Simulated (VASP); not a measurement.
# Si (I4_1/amd) in VASP: notebook, part 2 of 2

VASP 6.6.1.

**4. Single point, PBE (strain -0.015 along x and y, +0.030 along z)**

Contents of INCAR:

```
PREC = Accurate
ENCUT = 520
EDIFF = 1E-7
ISMEAR = 0
SIGMA = 0.15
LREAL = False
LASPH = True
NELM = 80
ALGO = Normal
ISIF = 2
LWAVE = False
LCHARG = True
GGA = PE
LELF = True
LVHAR = True
NBANDS = 11
```

Contents of KPOINTS:

```
Automatic mesh
0
Gamma
  20 20 20
```

Contents of POSCAR:

```
Si
1.0
   -2.3358017199      2.3358017199      1.3691433516
    2.3358017199     -2.3358017199      1.3691433516
    2.3358017199      2.3358017199     -1.3691433516
Si
2
Direct
    0.2500000000      0.7500000000      0.5000000000
    0.5000000000      0.5000000000      0.0000000000
```

Potentials or basis: VASP PAW PBE potentials, release 64 (Si).

The run is started by

```console
cat potpaw_PBE.64/Si/POTCAR > POTCAR
mpirun -np 1 vasp_std > vasp.out
```

OUTCAR:

```text
PREC = Accurate
   ENCUT = 520
   EDIFF = 1E-7
   ISMEAR = 0
   LREAL = False
   LASPH = True
   NELM = 80
   ISIF = 2
   GGA = PE

 ion  position               nearest neighbor table
   1  0.250  0.750  0.500-   2 2.43   2 2.43   2 2.43   2 2.43   2 3.11   2 3.11   2 3.11   2 3.11

   2  0.500  0.500  0.000-   1 2.43   1 2.43   1 2.43   1 2.43   1 3.11   1 3.11   1 3.11   1 3.11

  LATTYP: Found a body centered tetragonal cell.
 ALAT       =     4.6716034398
 C/A-ratio  =     0.5861556398

  Lattice vectors:

 A1 = (  -2.3358017199,   2.3358017199,   1.3691433516)
 A2 = (   2.3358017199,  -2.3358017199,   1.3691433516)
 A3 = (   2.3358017199,   2.3358017199,  -1.3691433516)

Analysis of symmetry for initial positions (statically):
=====================================================================
 Subroutine PRICEL returns:
 Original cell was already a primitive cell.

 Routine SETGRP: Setting up the symmetry group for a
 body centered tetragonal supercell.

 Subroutine GETGRP returns: Found 16 space group operations
 (whereof  8 operations were pure point group operations)
 out of a pool of 16 trial point group operations.

The static configuration has the point symmetry D_2d.
 The point group associated with its full space group is D_4h.

Analysis of symmetry for dynamics (positions and initial velocities):
=====================================================================
 Subroutine PRICEL returns:
 Original cell was already a primitive cell.

 Routine SETGRP: Setting up the symmetry group for a
 body centered tetragonal supercell.

 Subroutine GETGRP returns: Found 16 space group operations
 (whereof  8 operations were pure point group operations)
 out of a pool of 16 trial point group operations.

The dynamic configuration has the point symmetry D_2d.
 The point group associated with its full space group is D_4h.

 Subroutine INISYM returns: Found 16 space group operations
 (whereof  8 operations are pure point group operations),
 and found     1 'primitive' translations

----------------------------------------------------------------------------------------

                                     Primitive cell

  volume of cell :      29.8800

  direct lattice vectors                    reciprocal lattice vectors
    -2.335801720  2.335801720  1.369143352     0.000000000  0.214059265  0.365191855
     2.335801720 -2.335801720  1.369143352     0.214059265  0.000000000  0.365191855
     2.335801720  2.335801720 -1.369143352     0.214059265  0.214059265  0.000000000

  length of vectors
     3.575820586  3.575820586  3.575820586     0.423304217  0.423304217  0.302725516

  position of ions in fractional coordinates (direct lattice)
     0.250000000  0.750000000  0.500000000
     0.500000000  0.500000000  0.000000000

  ion indices of the primitive-cell ions
   primitive index   ion index
                 1           1
                 2           2

----------------------------------------------------------------------------------------

 KPOINTS: Automatic mesh

Automatic generation of k-mesh.
 Grid dimensions read from file:
 generate k-points for:   20   20   20

 Generating k-lattice:

[... 23 lines left out ...]
  0.250000  0.000000 -0.000000      8.000000
[... 16 lines left out ...]
 -0.400000  0.050000  0.000000     16.000000
 -0.350000  0.050000  0.000000     16.000000
 [... further k-points ...]
   k-points           NKPTS =    641   k-points in BZ     NKDIM =    641   number of bands    NBANDS=     11
   number of dos      NEDOS =    301   number of ions     NIONS =      2
   total plane-waves  NPLWV =  21952
   dimension x,y,z NGX =    28 NGY =   28 NGZ =   28
   dimension x,y,z NGXF=    56 NGYF=   56 NGZF=   56
   ions per type =               2
   NGX,Y,Z   is equivalent  to a cutoff of  13.02, 13.02, 13.02 a.u.
   NGXF,Y,Z  is equivalent  to a cutoff of  26.04, 26.04, 26.04 a.u.
 SYSTEM =  unknown system
   PREC   = accura    normal or accurate (medium, high low for compatibility)
   ISTART =      0    job   : 0-new  1-cont  2-samecut
   ICHARG =      2    charge: 1-file 2-atom 10-const
   ISPIN  =      1    spin polarized calculation?
   LNONCOLLINEAR =      F non collinear calculations
   LSORBIT =      F    spin-orbit coupling
   LASPH  =      T    aspherical Exc in radial PAW
   ENCUT  =  520.0 eV  38.22 Ry    6.18 a.u.   6.65  6.65  6.65*2*pi/ulx,y,z
   NELM   =     80;   NELMIN=  2; NELMDL= -5     # of ELM steps
   EDIFF  = 0.1E-06   stopping-criterion for ELM
   LREAL  =      F    real-space projection
   EDIFFG = 0.1E-05   stopping-criterion for IOM
   NSW    =      0    number of steps for IOM
   IBRION =     -1    ionic relax: 0-MD 1-quasi-New 2-CG
   NFREE  =      0    steps in history (QN), initial steepest desc. (CG)
   ISIF   =      2    stress and relaxation
   ISYM   =      2    0-nonsym 1-usesym 2-fastsym
   POTIM  = 0.5000    time-step for ionic-motion
   TEBEG  =    0.0;   TEEND  =   0.0 temperature during run
   PSTRESS=    0.0 pullay stress
   NELECT =       8.0000    total number of electrons
   NUPDOWN=      -1.0000    fix difference up-down
   EMIN   =  10.00;   EMAX   =-10.00  energy-range for DOS
   EFERMI =   0.00;   METHOD = LEGACY
   ISMEAR =     0;   SIGMA  =   0.15  broadening in eV -4-tet -1-fermi 0-gaus
   EFERMI_NEDOS =   21; number of points for ismear=-14 and -15
   IALGO  =     38    algorithm
   IMIX   =      4    mixing-type and parameters
     AMIX     =   0.40;   BMIX     =  1.00
     AMIX_MAG =   1.60;   BMIX_MAG =  1.00
  volume/ion in A,a.u.               =      14.94       100.82
  Fermi-wavevector in a.u.,A,eV,Ry     =   1.055143  1.993931 15.147722  1.113326
  Thomas-Fermi vector in A             =   2.190330
   LORBIT       =      0    0 simple, 1 ext, 2 COOP (PROOUT), +10 PAW based schemes
   GGA     = PE    functional components
   LHFCALC =     F    Hartree Fock is set to
   AEXX    =    0.0000 exact exchange contribution
   IVDW    =     0    specifies the selected vdW correction
   LEPSILON=     F    determine dielectric tensor
   LRPA    =     F    only Hartree local field effects (RPA)
 non-spin polarized calculation
 Gauss-broadening in eV      SIGMA  =   0.15
  energy-cutoff  :      520.00
  volume of cell :       29.88
 maximum number of plane-waves:       821
   NGX = 13   NGY = 13   NGZ = 13

 number of electron       8.0000001 magnetization

 Free energy of the ion-electron system (eV)
  ---------------------------------------------------
  ext. energy  EPLUGINS =         0.00000000
  ---------------------------------------------------
  free energy    TOTEN  =       -10.23698945 eV

  energy without entropy =      -10.22994579  energy(sigma->0) =      -10.23346762

 E-fermi :   9.4153     XC(G=0): -10.9819

 val. band max:        9.4142924804   @ k =  -0.1000  -0.2500   0.1000
 cond. band min:       9.4202294435   @ k =  -0.3500   0.5000   0.3000
 fundamental gap:      0.0059369631
 Fermi energy:         9.4152547609

 k-point     1 :       0.0000    0.0000    0.0000
  band No.  band energies     occupation
      1      -4.5103      2.00000
      2       7.2011      2.00000
      3       7.2011      2.00000
      4       8.3321      2.00000
      5      11.1129      0.00000
      6      16.4782      0.00000
      7      17.6659      0.00000
      8      18.6892      0.00000
      9      18.6892      0.00000
     10      19.7505      0.00000
     11      20.2033      0.00000
[... 309 lines left out ...]
 k-point    24 :      -0.3500    0.0500    0.0000
  band No.  band energies     occupation
      1      -1.9880      2.00000
      2       5.3156      2.00000
      3       6.7218      2.00000
      4       7.6583      2.00000
      5      10.8141      0.00000
      6      12.8595      0.00000
      7      14.2087      0.00000
      8      14.7195      0.00000
      9      16.7307      0.00000
     10      17.2495      0.00000
     11      22.0906      0.00000

 [... further k-points ...]

------------------------ aborting loop because EDIFF is reached ----------------------------------------

  FORCE on cell =-STRESS in cart. coord.  units (eV):
  Direction    XX          YY          ZZ          XY          YZ          ZX
  --------------------------------------------------------------------------------------
  -------------------------------------------------------------------------------------
  Total        1.1697488      1.1697488      0.0126792      0.0000000     -0.0000000      0.0000000
  in kB       62.7223498     62.7223498      0.6798626      0.0000000     -0.0000000      0.0000000
  external PRESSURE =      42.0415207 kB  Pullay stress =       0.0000000 kB

 VOLUME and BASIS-vectors are now :
 -----------------------------------------------------------------------------
  energy-cutoff  :      520.00
  volume of cell :       29.88
      direct lattice vectors                 reciprocal lattice vectors
    -2.335801720  2.335801720  1.369143352     0.000000000  0.214059265  0.365191855
     2.335801720 -2.335801720  1.369143352     0.214059265  0.000000000  0.365191855
     2.335801720  2.335801720 -1.369143352     0.214059265  0.214059265  0.000000000

 POSITION                                       TOTAL-FORCE (eV/Angst)
 -----------------------------------------------------------------------------------
      2.33580      0.00000      0.68457        -0.000000     -0.000000     -0.000000
      0.00000      0.00000      1.36914         0.000000      0.000000      0.000000
 -----------------------------------------------------------------------------------
    total drift:                                0.000000      0.000000      0.000000

  FREE ENERGIE OF THE ION-ELECTRON SYSTEM (eV)
  ---------------------------------------------------
  free  energy   TOTEN  =       -10.2369894529 eV

  energy  without entropy=      -10.2299457872  energy(sigma->0) =      -10.23346762
```

OSZICAR:

```text
N       E                     dE             d eps       ncg     rms          rms(c)
DAV:   1     0.525310762615E+01    0.52531E+01   -0.33821E+03 14102   0.607E+02
DAV:   2    -0.985645048652E+01   -0.15110E+02   -0.14593E+02 18168   0.827E+01
DAV:   3    -0.102629005543E+02   -0.40645E+00   -0.40335E+00 18392   0.113E+01
DAV:   4    -0.102645674662E+02   -0.16669E-02   -0.16667E-02 16793   0.901E-01
DAV:   5    -0.102645749451E+02   -0.74789E-05   -0.74791E-05 17993   0.554E-02    0.433E+00
DAV:   6    -0.102468581676E+02    0.17717E-01   -0.79685E-03 16361   0.422E-01    0.253E+00
DAV:   7    -0.102370098724E+02    0.98483E-02   -0.17347E-02 16226   0.667E-01    0.205E-01
DAV:   8    -0.102370066493E+02    0.32231E-05   -0.13585E-03 16484   0.211E-01    0.535E-02
DAV:   9    -0.102369893572E+02    0.17292E-04   -0.48460E-05 17595   0.383E-02    0.449E-02
DAV:  10    -0.102369894786E+02   -0.12143E-06   -0.33077E-06 16887   0.125E-02    0.914E-03
DAV:  11    -0.102369894529E+02    0.25670E-07   -0.54871E-08 11897   0.140E-03
   1 F= -.10236989E+02 E0= -.10233468E+02  d E =-.704367E-02
```

Run time: 3.9 min. Hardware: 1 thread of AMD EPYC 7R13, shared host; peak memory 0.25 GiB.

What came out:

- Free energy: -10.2370 eV
- Pressure: 4.2 GPa
- Band gap on the k mesh: zero (band 4 reaches 12.32 eV, above the bottom of band 5 at 5.16 eV)

Stress tensor (GPa, compression positive):
```
6.27 0.00 0.00
0.00 6.27 0.00
0.00 0.00 0.07
```

Levels at points of the mesh, in eV from the Fermi level:
```
           k point  band 1  band 2  band 3  band 4  band 5  band 6  band 7  band 8
(0.00, 0.00, 0.00)  -13.93   -2.21   -2.21   -1.08    1.70    7.06    8.25    9.27
(0.50, 0.00, 0.00)   -8.12   -7.07   -2.09   -1.97   -1.49    0.97    4.72    5.61
(0.50, 0.50, 0.00)  -10.66  -10.66    0.65    0.65    3.28    3.28    7.26    7.26
(0.50, 0.50, 0.50)   -8.00   -8.00   -6.81   -6.81    4.52    4.52   13.68   13.68
```

Caveat: the cell differs from its parent crystal (strain -0.015 along x and y, +0.030 along z).

**5. Single point, PBE (strain +0.015 along x and y, -0.030 along z)**

Contents of INCAR:

```
SYSTEM = Si
  PREC = Accurate
  ENCUT = 520
  EDIFF = 1E-6
  ISMEAR = 0
  SIGMA = 0.15
  LREAL = .FALSE.
  LASPH = .TRUE.
  NELM = 80
  ALGO = Normal
  ISIF = 2
  LWAVE = .FALSE.
  LCHARG = .FALSE.
  GGA = PE
  NBANDS = 11
```

Contents of KPOINTS:

```
Automatic mesh
0
G
  20 20 20
  0 0 0
```

Contents of POSCAR:

```
Si
1.0
   -2.4069428891      2.4069428891      1.2893874282
    2.4069428891     -2.4069428891      1.2893874282
    2.4069428891      2.4069428891     -1.2893874282
Si
2
Direct
    0.2500000000      0.7500000000      0.5000000000
    0.5000000000      0.5000000000      0.0000000000
```

Potentials or basis: VASP PAW PBE potentials, release 64 (Si).

The run is started by

```console
cat potpaw_PBE.64/Si/POTCAR > POTCAR
mpirun -np 1 vasp_std > vasp.out
```

OUTCAR:

```text
SYSTEM = Si
   PREC = Accurate
   ENCUT = 520
   EDIFF = 1E-6
   ISMEAR = 0
   LREAL = .FALSE.
   LASPH = .TRUE.
   NELM = 80
   ISIF = 2
   GGA = PE

 ion  position               nearest neighbor table
   1  0.250  0.750  0.500-   2 2.49   2 2.49   2 2.49   2 2.49   2 3.09   2 3.09   2 3.09   2 3.09

   2  0.500  0.500  0.000-   1 2.49   1 2.49   1 2.49   1 2.49   1 3.09   1 3.09   1 3.09   1 3.09

  LATTYP: Found a body centered tetragonal cell.
 ALAT       =     4.8138857782
 C/A-ratio  =     0.5356950653

  Lattice vectors:

 A1 = (  -2.4069428891,   2.4069428891,   1.2893874282)
 A2 = (   2.4069428891,  -2.4069428891,   1.2893874282)
 A3 = (   2.4069428891,   2.4069428891,  -1.2893874282)

Analysis of symmetry for initial positions (statically):
=====================================================================
 Subroutine PRICEL returns:
 Original cell was already a primitive cell.

 Routine SETGRP: Setting up the symmetry group for a
 body centered tetragonal supercell.

 Subroutine GETGRP returns: Found 16 space group operations
 (whereof  8 operations were pure point group operations)
 out of a pool of 16 trial point group operations.

The static configuration has the point symmetry D_2d.
 The point group associated with its full space group is D_4h.
[... 168 lines left out ...]

 k-point     1 :       0.0000    0.0000    0.0000
  band No.  band energies     occupation
      1      -4.5133      2.00000
      2       6.7048      2.00000
      3       6.7048      2.00000
      4       6.9920      2.00000
      5      10.8043      0.00000
      6      17.1157      0.00000
      7      18.1810      0.00000
      8      18.1810      0.00000
      9      19.4896      0.00000
     10      19.5277      0.00000
     11      20.4415      0.00000
[... 309 lines left out ...]
 k-point    24 :      -0.3500    0.0500    0.0000
  band No.  band energies     occupation
      1      -1.8045      2.00000
      2       5.0493      2.00000
      3       6.7244      2.00000
      4       8.2602      2.00000
      5      11.1656      0.00000
      6      13.3560      0.00000
      7      13.6084      0.00000
      8      14.3646      0.00000
      9      16.5226      0.00000
     10      17.1576      0.00000
     11      20.8890      0.00000

 [... further k-points ...]
[... 5 lines left out ...]
  --------------------------------------------------------------------------------------
  -------------------------------------------------------------------------------------
  Total        0.3665874      0.3665874      0.8975068      0.0000000      0.0000000      0.0000000
  in kB       19.6568151     19.6568151     48.1252869      0.0000000      0.0000000      0.0000000
  external PRESSURE =      29.1463057 kB  Pullay stress =       0.0000000 kB

 VOLUME and BASIS-vectors are now :
 -----------------------------------------------------------------------------
  energy-cutoff  :      520.00
  volume of cell :       29.88
      direct lattice vectors                 reciprocal lattice vectors
    -2.406942889  2.406942889  1.289387428     0.000000000  0.207732390  0.387781042
     2.406942889 -2.406942889  1.289387428     0.207732390  0.000000000  0.387781042
     2.406942889  2.406942889 -1.289387428     0.207732390  0.207732390  0.000000000

 POSITION                                       TOTAL-FORCE (eV/Angst)
 -----------------------------------------------------------------------------------
      2.40694     -0.00000      0.64469         0.000000     -0.000000      0.000000
      0.00000      0.00000      1.28939        -0.000000      0.000000     -0.000000
 -----------------------------------------------------------------------------------
    total drift:                                0.000000      0.000000      0.000000

  FREE ENERGIE OF THE ION-ELECTRON SYSTEM (eV)
  ---------------------------------------------------
  free  energy   TOTEN  =       -10.2584757790 eV

  energy  without entropy=      -10.2502637599  energy(sigma->0) =      -10.25436977
```

OSZICAR:

```text
N       E                     dE             d eps       ncg     rms          rms(c)
DAV:   1     0.479146933098E+01    0.47915E+01   -0.33671E+03 14102   0.607E+02
DAV:   2    -0.986662321742E+01   -0.14658E+02   -0.14098E+02 18377   0.818E+01
DAV:   3    -0.102673290338E+02   -0.40071E+00   -0.39736E+00 18406   0.111E+01
DAV:   4    -0.102690280829E+02   -0.16990E-02   -0.16988E-02 16943   0.890E-01
DAV:   5    -0.102690357956E+02   -0.77127E-05   -0.77127E-05 17740   0.548E-02    0.418E+00
DAV:   6    -0.102631135584E+02    0.59222E-02   -0.18733E-03 16324   0.254E-01    0.242E+00
DAV:   7    -0.102584694056E+02    0.46442E-02   -0.47461E-03 15653   0.417E-01    0.215E-01
DAV:   8    -0.102584775856E+02   -0.81800E-05   -0.16587E-04 17626   0.863E-02    0.456E-02
DAV:   9    -0.102584763720E+02    0.12136E-05   -0.56112E-06 16574   0.149E-02    0.500E-03
DAV:  10    -0.102584757790E+02    0.59305E-06   -0.68327E-07 10246   0.459E-03
   1 F= -.10258476E+02 E0= -.10254370E+02  d E =-.821202E-02
```

It took 4.9 min on 1 thread of AMD EPYC 7R13, shared host; peak memory 0.25 GiB.

What came out:

```yaml
Free_energy: -10.2585 eV
Pressure: 2.9 GPa
Band_gap_on_the_k_mesh: zero (band 4 reaches 11.46 eV, above the bottom of band 5 at 5.19 eV)
```

Caveat: the cell differs from its parent crystal (strain +0.015 along x and y, -0.030 along z).

**6. The runs side by side**

| cell | gap on the mesh (eV) | pressure (GPa) |
| --- | --- | --- |
| a = 3.716 Å, angles 97.8, 97.8, 136.8°, 2 atoms | none | -5.7 |
| a = 3.568 Å, angles 98.2, 98.2, 135.6°, 2 atoms | none | 5.7 |
| a = 3.576 Å, angles 98.4, 98.4, 135.0°, 2 atoms | none | 4.2 |
| a = 3.640 Å, angles 97.2, 97.2, 138.5°, 2 atoms | none | 2.9 |

Alike in all rows: task single point; level PBE; potentials or basis VASP PAW PBE potentials, release 64 (Si); no spin polarisation; k mesh 20 × 20 × 20; cutoff (eV) 520; smearing gaussian 0.15 eV.

Total energies depend on the potentials used, so only differences within one code and one set of settings carry meaning.
